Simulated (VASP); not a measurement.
# BiSbPd2 (P-6m2) in VASP: a series of runs, part 2 of 2

VASP 6.6.1. Earlier steps stand in the parts before.

### 4 Single point, PBEsol

This run uses another cell than the first one, of 20.34 Å³/atom.

Input file INCAR:

```
PREC     = Accurate       # precision mode
ENCUT    = 520            # plane-wave cutoff, eV
EDIFF    = 1E-6           # SCF threshold, eV
ISMEAR   = -1             # smearing method
SIGMA    = 0.15           # smearing width, eV
LREAL    = False          # projectors in reciprocal space
LASPH    = True           # aspherical terms in the spheres
NELM     = 100            # most SCF steps
ALGO     = Normal         # electronic algorithm
ISIF     = 2              # what is computed and relaxed
LWAVE    = False          # write WAVECAR
LCHARG   = True           # write CHGCAR
GGA      = PS             # functional
LELF     = True           # ELF
LVHAR    = True         
NBANDS   = 28             # bands
```

Input file KPOINTS:

```
Automatic mesh
0
Gamma
  7 7 4
```

Input file POSCAR:

```
BiSbPd2
1.0
    4.1196677101      0.0000000000      0.0000000000
   -2.0598338551      3.5677368921      0.0000000000
    0.0000000000      0.0000000000      5.5364476318
Sb Bi Pd
1 1 2
Direct
    0.6666666667      0.3333333333      0.0000000000
    0.0000000000      0.0000000000      0.5000000000
    0.3333333333      0.6666666667      0.7560005708
    0.3333333333      0.6666666667      0.2439994292
```

On the command line:

```sh
> cat potpaw_PBE.64/Sb/POTCAR potpaw_PBE.64/Bi_d/POTCAR potpaw_PBE.64/Pd/POTCAR > POTCAR
> mpirun -np 1 vasp_std > vasp.out
```

It took 19 s on 1 thread of Intel Xeon 6975P-C (Granite Rapids), shared host; peak memory 0.23 GiB.

Results (log left out):

* Free energy: -22.3624 eV
* Pressure: 5.0 GPa
* Largest force: 0.025 eV/Å
* Band gap on the k mesh: zero (bands 20 and 21 overlap by 3.78 eV)

Forces on the atoms (eV/Å):
```
Sb   0.000  0.000  0.000
Bi   0.000  0.000  0.000
Pd   0.000  0.000  0.025
Pd   0.000  0.000 -0.025
```

Stress tensor (GPa, compression positive):
```
5.01 0.00 0.00
0.00 5.01 0.00
0.00 0.00 4.93
```

Levels at points of the mesh, in eV from the Fermi level:
```tsv
k point	band 17	band 18	band 19	band 20	band 21	band 22	band 23	band 24
(0.00, 0.00, 0.00)	-2.27	0.05	0.73	0.73	2.91	3.02	3.27	3.27
(0.00, 0.00, 0.50)	-3.15	-0.78	-0.43	2.27	2.27	2.63	2.63	5.15
```

Caveat: the cell stands under pressure; the PAW data sets were made with another functional, which shifts forces and pressure a little; spin-orbit coupling is left out, which moves the levels of the heavy elements.

### 5 Single point, PBEsol

This run uses another cell than the first one, of 21.18 Å³/atom.

Input file INCAR:

```
SYSTEM = BiSbPd2
PREC = Accurate
ENCUT = 520
EDIFF = 1E-7
ISMEAR = -1
SIGMA = 0.15
LREAL = .FALSE.
LASPH = .TRUE.
NELM = 100
ALGO = Normal
ISIF = 2
LWAVE = .FALSE.
LCHARG = .FALSE.
GGA = PS
NBANDS = 28
```

Input file KPOINTS:

```
regular mesh
0
G
  7 7 4
  0 0 0
```

Input file POSCAR:

```
BiSbPd2
1.0
    4.1779240085      0.0000000000      0.0000000000
   -2.0889620043      3.6181883264      0.0000000000
    0.0000000000      0.0000000000      5.6031877629
Sb Bi Pd
1 1 2
Direct
    0.6666666667      0.3333333333      0.0000000000
    0.0000000000      0.0000000000      0.5000000000
    0.3333333333      0.6666666667      0.7563510192
    0.3333333333      0.6666666667      0.2436489808
```

On the command line:

```sh
> cat potpaw_PBE.64/Sb/POTCAR potpaw_PBE.64/Bi_d/POTCAR potpaw_PBE.64/Pd/POTCAR > POTCAR
> mpirun -np 1 vasp_std > vasp.out
```

It took 21 s on 1 thread of Intel Xeon 6975P-C (Granite Rapids), shared host; peak memory 0.22 GiB.

It converged, with:

- Free energy: -22.4135 eV
- Pressure: 0.0 GPa
- Largest force: 0.017 eV/Å
- Band gap on the k mesh: zero (bands 20 and 21 overlap by 3.59 eV)

Forces in eV/Å, atoms in the order of the input:
```
Sb   0.000  0.000  0.000
Bi   0.000  0.000  0.000
Pd   0.000  0.000  0.017
Pd   0.000  0.000 -0.017
```

Levels at points of the mesh, in eV from the Fermi level:
```
           k point  band 18  band 19  band 20  band 21  band 22  band 23
(0.00, 0.00, 0.00)     0.06     0.72     0.72     2.93     2.93     3.13
(0.00, 0.00, 0.50)    -0.79    -0.47     2.19     2.19     2.53     2.53
```

Caveat: the PAW data sets were made with another functional, which shifts forces and pressure a little; spin-orbit coupling is left out, which moves the levels of the heavy elements.

### 6 Relaxation of cell and atoms, PBEsol

This run uses another cell than the first one, of 21.64 Å³/atom.

Input file INCAR:

```
SYSTEM = BiSbPd2
PREC = Accurate
ENCUT = 600
EDIFF = 1E-6
ISMEAR = -1
SIGMA = 0.15
LREAL = .FALSE.
LASPH = .TRUE.
NELM = 60
ALGO = Normal
ISIF = 3
LWAVE = .FALSE.
LCHARG = .FALSE.
GGA = PS
IBRION = 2
NSW = 80
EDIFFG = -0.02
```

Input file KPOINTS:

```
Automatic mesh
0
G
  7 7 4
  0 0 0
```

Input file POSCAR:

```
BiSbPd2
1.0
    4.1900860000      0.0000000000      0.0000000000
   -2.0950430000      3.6287209200      0.0000000000
    0.0000000000      0.0000000000      5.6925030000
Sb Bi Pd
1 1 2
Direct
    0.6666666667      0.3333333333      0.0000000000
    0.0000000000      0.0000000000      0.5000000000
    0.3333333333      0.6666666667      0.7565121900
    0.3333333333      0.6666666667      0.2434878100
```

Potentials or basis: VASP PAW PBE potentials, release 64 (Sb, Bi_d, Pd).

On the command line:

```sh
> cat potpaw_PBE.64/Sb/POTCAR potpaw_PBE.64/Bi_d/POTCAR potpaw_PBE.64/Pd/POTCAR > POTCAR
> mpirun -np 1 vasp_std > vasp.out
```

Wall time 1.7 min (1 thread of Intel Xeon 6975P-C (Granite Rapids), shared host); peak memory 0.31 GiB.

Results (log left out):

* Free energy: -22.4146 eV
* Relaxed volume: 21.17 Å³/atom
* Relaxed cell: a = 4.178 Å, b = 4.178 Å, c = 5.602 Å, α = 90.00°, β = 90.00°, γ = 120.00°
* Space group after relaxing (to 0.1 Å): P-6m2 (No. 187)
* Energy gained by relaxing: 4.0 meV/atom
* Ionic steps: 7
* Pressure after relaxing: 0.0 GPa
* Largest force after relaxing: 0.016 eV/Å
* Band gap on the k mesh: zero (bands 20 and 21 overlap by 3.59 eV)

Forces on the atoms (eV/Å):
```
Sb   0.000  0.000  0.000
Bi   0.000  0.000  0.000
Pd   0.000  0.000 -0.016
Pd   0.000  0.000  0.016
```

Step by step:
```tsv
step	energy change (eV)	largest force (eV/Å)	pressure (GPa)	volume (Å³)
1	0.0000	0.0650	-2.35	86.55
2	0.0031	0.0430	3.00	82.63
3	-0.0149	0.0180	0.07	84.64
4	-0.0149	0.0191	0.01	84.68
5	-0.0156	0.0063	-0.01	84.71
6	-0.0160	0.0432	-0.04	84.74
7	-0.0161	0.0164	0.03	84.68
```

Final structure:
```
CELL_PARAMETERS angstrom
4.17784 0.00000 0.00000
-2.08892 3.61811 0.00000
0.00000 0.00000 5.60196
ATOMIC_POSITIONS crystal
Sb 0.66667 0.33333 0.00000
Bi 0.00000 0.00000 0.50000
Pd 0.33333 0.66667 0.75673
Pd 0.33333 0.66667 0.24327
```

Levels at points of the mesh, in eV from the Fermi level:
```
           k point  band 17  band 18  band 19  band 20  band 21  band 22  band 23  band 24
(0.00, 0.00, 0.00)    -2.12     0.06     0.72     0.72     2.93     2.93     3.13     3.13
(0.00, 0.00, 0.50)    -2.95    -0.78    -0.47     2.19     2.19     2.53     2.53     5.12
```

Caveat: the PAW data sets were made with another functional, which shifts forces and pressure a little; spin-orbit coupling is left out, which moves the levels of the heavy elements.

### 7 The runs side by side

```csv
task,cell,cutoff (eV),gap on the mesh (eV),pressure (GPa),largest force (eV/Å)
single point,"a = 3.992, b = 3.992, c = 5.396 Å, angles 90.0, 90.0, 120.0°, 4 atoms, atomic positions A",520,none,20.1,0.03
single point,"a = 4.071, b = 4.071, c = 5.483 Å, angles 90.0, 90.0, 120.0°, 4 atoms, atomic positions B",520,none,10.0,0.02
single point,"a = 4.120, b = 4.120, c = 5.536 Å, angles 90.0, 90.0, 120.0°, 4 atoms, atomic positions C",520,none,5.0,0.02
single point,"a = 4.178, b = 4.178, c = 5.603 Å, angles 90.0, 90.0, 120.0°, 4 atoms, atomic positions D",520,none,0.0,0.02
relaxation of cell and atoms,"relaxed from a = 4.190, b = 4.190, c = 5.693 Å, angles 90.0, 90.0, 120.0°, 4 atoms, atomic positions E",600,none,0.0,0.02
```

Alike in all rows: level PBEsol; potentials or basis VASP PAW PBE potentials, release 64 (Sb, Bi_d, Pd); no spin polarisation; k mesh 7 × 7 × 4; smearing fermi-dirac 0.15 eV.

Caveats: the PAW data sets were made with another functional, which shifts forces and pressure a little; spin-orbit coupling is left out, which moves the levels of the heavy elements; the cell stands under pressure (at least some runs).

Absolute energies hang on the potentials; compare differences alone.
